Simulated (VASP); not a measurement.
# Gap, carriers and strain in PbS, part 6 of 11

The runs below take PbS at its given cell and follow the band edges through several levels. The start is a computed cell from the Materials Project.

VASP 6.6.1, plane waves and PAW; the level of theory is named at each step.

So far, least gap on mesh and path (eV): step 3 (bands on a dense mesh, LDA) 0.305; step 5 (bands with spin-orbit coupling, LDA, spin-orbit coupling) 0.0590; step 8 (bands on the mesh of the strain series, LDA) 0.306.

**10. Bands of the strained cell, strain hydrostatic -0.5 %**

Level of this step: LDA; plane waves and PAW (Pb_d, S) (VASP).

The gap is read at the strained, relaxed geometry.

Input file INCAR:

```
SYSTEM = PbS
PREC = Accurate
ENCUT = 400
EDIFF = 1E-06
NELM = 100
ISMEAR = 0
SIGMA = 0.02
LREAL = .FALSE.
ALGO = Normal
GGA = CA
NBANDS = 22
LORBIT = 11
LWAVE = .FALSE.
LCHARG = .FALSE.
KPAR = 4
ISIF = 2
```

Input file POSCAR:

```
PbS
1.0
    2.1020987069      1.2136472541      3.4346564200
   -2.1020987069      1.2136472541      3.4346564200
    0.0000000000     -2.4272945082      3.4346564200
Pb S
1 1
Direct
    0.0194513410      0.0194513410      0.0194513410
    0.5249466590      0.5249466590      0.5249466590
```

Input file KPOINTS:

```
Automatic mesh
0
Gamma
8 8 8
0 0 0
```

Input file KPOINTS_OPT:

```
Line mode
16
Line-mode
Reciprocal
  0.00000000   0.00000000   0.00000000 GAMMA
  0.50000000   0.00000000   0.00000000 L

  0.50000000   0.00000000   0.00000000 L
  0.50000000   0.24990571  -0.24990571 B1

  0.75009429   0.50000000   0.24990571 B
  0.50000000   0.50000000   0.50000000 Z

  0.50000000   0.50000000   0.50000000 Z
  0.00000000   0.00000000   0.00000000 GAMMA

  0.00000000   0.00000000   0.00000000 GAMMA
  0.37495286   0.00000000  -0.37495286 X

  0.62504714   0.37495286   0.00000000 Q
  0.50000000   0.50000000   0.00000000 F

  0.50000000   0.50000000   0.00000000 F
  0.62504714   0.62504714   0.24990571 P1

  0.62504714   0.62504714   0.24990571 P1
  0.50000000   0.50000000   0.50000000 Z

  0.50000000   0.00000000   0.00000000 L
  0.75009429   0.37495286   0.37495286 P
```

The projector-augmented-wave data sets are Pb_d and S (LDA family, release 64).

Run with:

```bash
$ mpirun -np 4 vasp_std
```

What it wrote:

```text
[... set-up lines as in an earlier step ...]
 entering main loop
       N       E                     dE             d eps       ncg     rms          rms(c)
DAV:   1     0.157615306243E+03    0.15762E+03   -0.76207E+03  2888   0.819E+02
DAV:   2     0.230140397949E+01   -0.15531E+03   -0.14620E+03  3034   0.254E+02
DAV:   3    -0.101008010528E+02   -0.12402E+02   -0.12293E+02  3632   0.760E+01
DAV:   4    -0.104230431921E+02   -0.32224E+00   -0.32199E+00  3394   0.128E+01
DAV:   5    -0.104348053998E+02   -0.11762E-01   -0.11762E-01  4160   0.247E+00    0.440E+00
DAV:   6    -0.998646275133E+01    0.44834E+00   -0.10339E+00  4580   0.601E+00    0.311E+00
DAV:   7    -0.997970814634E+01    0.67546E-02   -0.97912E-02  3564   0.126E+00    0.173E+00
DAV:   8    -0.997576301235E+01    0.39451E-02   -0.11153E-02  3382   0.794E-01    0.199E-01
DAV:   9    -0.997530865736E+01    0.45435E-03   -0.22227E-03  4358   0.290E-01    0.902E-02
DAV:  10    -0.997534135394E+01   -0.32697E-04   -0.16667E-04  3250   0.581E-02    0.804E-02
DAV:  11    -0.997533341035E+01    0.79436E-05   -0.23651E-05  3662   0.361E-02    0.102E-02
DAV:  12    -0.997533340388E+01    0.64661E-08   -0.41551E-07  2258   0.544E-03
   1 F= -.99753334E+01 E0= -.99753334E+01  d E =-.258309E-18
 Start KPOINTS_OPT (optional k-point list driver)
k-point batch [1-65\144]
       N       E                     dE             ncg
DAV:   1     0.364171477186E+04   -0.22881E+05     2896
DAV:   2    -0.636074488099E+04   -0.10002E+05     3086
DAV:   3    -0.716966689278E+04   -0.80892E+03     3594
DAV:   4    -0.719067647369E+04   -0.21010E+02     3402
DAV:   5    -0.719143755823E+04   -0.76108E+00     3816
DAV:   6    -0.719147101575E+04   -0.33458E-01     3806
DAV:   7    -0.719147223559E+04   -0.12198E-02     4104
DAV:   8    -0.719147224532E+04   -0.97290E-05     2838
DAV:   9    -0.719147224588E+04   -0.56756E-06     2454
[...]
k-point batch [131-144\144]
       N       E                     dE             ncg
DAV:   1     0.303986966180E+05   -0.72407E+04      622
DAV:   2     0.282576293513E+05   -0.21411E+04      648
DAV:   3     0.280884462172E+05   -0.16918E+03      816
DAV:   4     0.280839664961E+05   -0.44797E+01      724
DAV:   5     0.280837953295E+05   -0.17117E+00      876
DAV:   6     0.280837890141E+05   -0.63154E-02      840
DAV:   7     0.280837889008E+05   -0.11334E-03      892
DAV:   8     0.280837889001E+05   -0.69454E-06      552
```

Wall time 15 s (4 MPI ranks of AMD EPYC 9R45, shared host); peak memory 0.7 GiB; 57 s of CPU time.

From OUTCAR (step 10):

```text
   NELECT =      20.0000    total number of electrons

 E-fermi :   5.6187

 k-point     1 :       0.0000    0.0000    0.0000
  band No.  band energies     occupation
    ...
      6      -8.0113      2.00000
      7      -0.5988      2.00000
      8       3.3681      2.00000
      9       3.3681      2.00000
     10       3.3717      2.00000
     11      10.5085      0.00000
     12      10.5344      0.00000
     13      10.5344      0.00000
     14      12.1681      0.00000
     15      12.1681      0.00000
    ...

  Total       -0.9591147     -0.9591147     -0.9536546      0.0000000     -0.0000000      0.0000000
  in kB      -29.2281274    -29.2281274    -29.0617373      0.0000000     -0.0000000      0.0000000
  external PRESSURE =     -29.1726640 kB  Pullay stress =       0.0000000 kB

 POSITION                                       TOTAL-FORCE (eV/Angst)
 -----------------------------------------------------------------------------------
      0.00000      0.00000      0.20043         0.000000     -0.000000      0.003616
      0.00000      0.00000      5.40903         0.000000      0.000000     -0.003616
 -----------------------------------------------------------------------------------
    total drift:                                0.000000     -0.000000      0.000978

  FREE ENERGIE OF THE ION-ELECTRON SYSTEM (eV)
  ---------------------------------------------------
  free  energy   TOTEN  =        -9.9753334039 eV

  energy  without entropy=       -9.9753334039  energy(sigma->0) =       -9.97533340

[... 9 parts as in an earlier step ...]

[... 8 further parts left out ...]
```

Numbers from this step:

```yaml
scf_cycles: 12
bands: 22
fermi_energy: 5.619 eV
pressure: -2.917 GPa
least_gap_on_mesh_and_path: 0.2567 eV
least_direct_gap_on_mesh_and_path: 0.2567 eV
```

The electronic bands at the labelled points (eV, zero at the valence-band top; v1 is the highest filled band, c1 the lowest empty one):

```
          point     v4     v3     v2     v1    c1    c2    c3    c4
              Γ  -6.08  -2.11  -2.11  -2.11  5.03  5.06  5.06  6.69
0.47 of the way  -7.34  -1.97  -1.97  -1.24  2.44  3.27  3.27  6.67
              L  -8.87  -1.72  -1.72   0.00  0.26  1.87  1.88  8.47
0.47 of the way  -8.55  -3.30  -2.82  -0.94  1.39  3.15  3.83  7.91
             B1  -7.99  -4.40  -4.40  -0.98  2.08  4.57  4.57  8.05
      jump to B  -7.99  -4.40  -4.40  -0.98  2.08  4.57  4.57  8.05
0.53 of the way  -8.54  -3.29  -2.83  -0.94  1.38  3.16  3.82  7.92
              Z  -8.86  -1.71  -1.71  -0.05  0.31  1.87  1.87  8.47
0.47 of the way  -7.61  -1.93  -1.93  -1.07  2.06  2.98  2.98  6.81
              Γ  -6.08  -2.11  -2.11  -2.11  5.03  5.06  5.06  6.69
0.53 of the way  -7.84  -3.18  -1.65  -0.51  1.23  2.33  4.05  7.61
              X  -8.02  -4.75  -2.89  -2.47  3.23  4.04  4.95  6.12
      jump to Q  -8.02  -4.75  -2.89  -2.47  3.23  4.04  4.95  6.12
0.53 of the way  -7.49  -5.08  -3.28  -3.15  3.80  5.13  5.33  5.46
              F  -7.26  -5.17  -3.40  -3.39  3.75  5.46  5.55  5.57
0.53 of the way  -7.55  -5.05  -3.25  -3.08  3.78  5.01  5.29  5.48
             P1  -8.02  -4.75  -2.90  -2.47  3.23  4.04  4.95  6.13
0.53 of the way  -8.62  -3.20  -2.17  -1.28  1.57  2.62  3.63  7.77
              Z  -8.86  -1.71  -1.71  -0.05  0.31  1.87  1.87  8.47
      jump to L  -8.87  -1.72  -1.72   0.00  0.26  1.87  1.88  8.47
0.47 of the way  -8.62  -3.19  -2.18  -1.28  1.57  2.62  3.63  7.77
              P  -8.02  -4.75  -2.90  -2.47  3.23  4.04  4.95  6.13
```

Of the projections kept (Pb, S), the largest for each band there; the rest of the weight can lie on other orbitals:

```csv
point,v4,v3,v2,v1,c1,c2,c3,c4
Γ,Pb 0.65,S 0.87,S 0.87,S 0.87,Pb 0.87,Pb 0.86,Pb 0.86,Pb 1.00
L,Pb 0.89,S 0.94,S 0.94,S 0.61,Pb 0.69,Pb 1.00,Pb 1.00,S 0.65
B1,Pb 0.95,S 0.67,S 0.67,S 0.80,Pb 0.90,S 0.66,S 0.66,Pb 0.82
B,Pb 0.95,S 0.67,S 0.67,S 0.80,Pb 0.90,S 0.66,S 0.66,Pb 0.82
Z,Pb 0.89,S 0.94,S 0.94,S 0.58,Pb 0.62,Pb 1.00,Pb 1.00,S 0.65
Γ,Pb 0.65,S 0.87,S 0.87,S 0.87,Pb 0.87,Pb 0.86,Pb 0.86,Pb 1.00
```

The electronic bands as a text plot (rows in eV, shown from -8.0 to 6.3 only; labels by their first letter):

```
    6.0 |                                      +     +
    5.4 |                                       +++++
    4.8 |++           +++           ++++      +++   ++++       ++
    4.2 | ++        ++  +++        +   +++++++ +     +  +     + +
    3.6 |  +       ++     +       ++   ++     ++++++++++     + +
    3.0 |   ++    ++       +     ++     ++   ++       + ++    + +
    2.4 |   + ++  +        ++   +         +++          + ++ ++ +
    1.8 |    + +++  +++++++  +++ +       ++ ++          + +++ +
    1.2 |     +    +       +    +          +             +   +
    0.6 |      ++ +         ++++                          + +
    0.0 |       *+           **                           *+
   -0.6 |     **  *        **  **         **             *  *
   -1.2 |   **     ********      **     **  *                *
   -1.8 | *********         *********  *******         ****** **
   -2.4 |**       **       **      ******    ***      ****  *****
   -3.0 |          **     **             **   ***   ***      *  *
   -3.5 |           *    **                *     ***    *     *
   -4.1 |            *****                  **         *       *
   -4.7 |                                     ***   ***         *
   -5.3 |                                        ***
   -5.9 |*                          ***
   -6.5 | **                       *   **
   -7.1 |   *                     *      *       ***
   -7.7 |    *         *         *        *    **   **
         Γ      L     B|B    Z       Γ        X|Q F  P    Z|L   P
```

On this path the gap is direct, 0.26 eV, with the valence top at L and the conduction bottom at L.

**11. Strained cell, atoms relaxed, strain hydrostatic 0.5 %**

INCAR, as its differences from that of step 10:

```diff
@@ -10,3 +10,3 @@
 GGA = CA
-NBANDS = 22
+NBANDS = 16
 LORBIT = 11
@@ -15,2 +15,5 @@
 KPAR = 4
+IBRION = 2
+NSW = 30
 ISIF = 2
+EDIFFG = -0.003
```

Input file POSCAR:

```
PbS
1.0
    2.1232253271      1.2258447139      3.4691755800
   -2.1232253271      1.2258447139      3.4691755800
    0.0000000000     -2.4516894278      3.4691755800
Pb S
1 1
Direct
    0.0194340000      0.0194340000      0.0194340000
    0.5249640000      0.5249640000      0.5249640000
```

KPOINTS is that of step 10.

Run with:

```bash
$ mpirun -np 4 vasp_std
```

What it wrote:

```text
[... set-up lines as in an earlier step ...]
 entering main loop
       N       E                     dE             d eps       ncg     rms          rms(c)
DAV:   1     0.139411248255E+03    0.13941E+03   -0.81827E+03  2080   0.111E+03
DAV:   2    -0.166936212144E+00   -0.13958E+03   -0.13492E+03  2256   0.296E+02
DAV:   3    -0.102074001571E+02   -0.10040E+02   -0.10002E+02  2760   0.839E+01
DAV:   4    -0.104138831259E+02   -0.20648E+00   -0.20642E+00  2560   0.146E+01
[...]
DAV:  10    -0.993951485799E+01   -0.21896E-04   -0.16079E-04  2520   0.741E-02    0.568E-02
DAV:  11    -0.993951138395E+01    0.34740E-05   -0.16533E-05  2880   0.416E-02    0.778E-03
DAV:  12    -0.993951133308E+01    0.50866E-07   -0.61839E-07  1848   0.108E-02
   1 F= -.99395113E+01 E0= -.99395113E+01  d E =-.993951E+01
[... from here on, the cycles between the ionic steps are left out ...]
   2 F= -.99395224E+01 E0= -.99395224E+01  d E =-.111016E-04
   3 F= -.99395564E+01 E0= -.99395564E+01  d E =-.450598E-04
   4 F= -.99396255E+01 E0= -.99396255E+01  d E =-.114152E-03
   5 F= -.99397673E+01 E0= -.99397673E+01  d E =-.255940E-03
   6 F= -.99400328E+01 E0= -.99400328E+01  d E =-.521444E-03
   7 F= -.99401781E+01 E0= -.99401781E+01  d E =-.666765E-03
   8 F= -.99402095E+01 E0= -.99402095E+01  d E =-.698179E-03
   9 F= -.99402206E+01 E0= -.99402206E+01  d E =-.709285E-03
[...]
reached required accuracy - stopping structural energy minimisation
```

Elapsed: 22 s, on 4 MPI ranks; peak memory 0.56 GiB.

OUTCAR, selected parts (step 11):

```text
  Total       -1.4332838     -1.4332838     -1.3507695      0.0000000      0.0000000      0.0000000
  in kB      -42.3870991    -42.3870991    -39.9468705      0.0000000      0.0000000      0.0000000
  external PRESSURE =     -41.5736896 kB  Pullay stress =       0.0000000 kB

 POSITION                                       TOTAL-FORCE (eV/Angst)
 -----------------------------------------------------------------------------------
      0.00000      0.00000      0.16181         0.000000      0.000000     -0.000257
      0.00000      0.00000      5.50403         0.000000     -0.000000      0.000257
 -----------------------------------------------------------------------------------
    total drift:                               -0.000000     -0.000000      0.000215

  FREE ENERGIE OF THE ION-ELECTRON SYSTEM (eV)
  ---------------------------------------------------
  free  energy   TOTEN  =        -9.9402206184 eV

  energy  without entropy=       -9.9402206184  energy(sigma->0) =       -9.94022062

[... 2 parts as in an earlier step ...]

[... 2 further parts left out ...]
[key lines of the parts left out:]
E-fermi :   5.1308
```

The steps of the relaxation:

```
step  energy less that of the first step (eV)  largest force (eV/Å)
   1                                   0.0000                0.0107
   2                                   0.0000                0.0100
   3                                   0.0000                0.0101
   4                                  -0.0001                0.0103
   5                                  -0.0003                0.0114
   6                                  -0.0005                0.0089
   7                                  -0.0007                0.0074
   8                                  -0.0007                0.0030
   9                                  -0.0007                0.0003
```

The atoms that moved most (Å):

| atom | dx | dy | dz | length |
| --- | --- | --- | --- | --- |
| Pb1 | 0.000 | 0.000 | -0.040 | 0.040 |
| S2 | 0.000 | 0.000 | 0.040 | 0.040 |

The relaxed structure:

```xyz
2
Lattice="2.1232 1.2258 3.4692 -2.1232 1.2258 3.4692 0.0000 -2.4517 3.4692" Properties=species:S:1:pos:R:3 pbc="T T T"
Pb    0.0000    0.0000    0.1618
S     0.0000    0.0000    5.5040
```

The relaxation ends 0.4 meV an atom lower, with a largest force of 2.6e-4 eV/Å.

(Continued in part 7 of 11.)

[Lines on the potential files, build, host, timing and source positions are cut from VASP's logs without a mark.]

[Logs are printed without paths, hosts, clocks, repeated set-up lines and the standing remarks that a program may print on its own settings, such as how far it seeks lower states.]

[Hosts, paths, dates, database ids (printed as entryN), source tags and the programs' standing remarks are cut or masked in the printed files.]

[In band tables of VASP the shares of atoms and orbitals are scaled to a sum of 1 inside the atoms' spheres.]
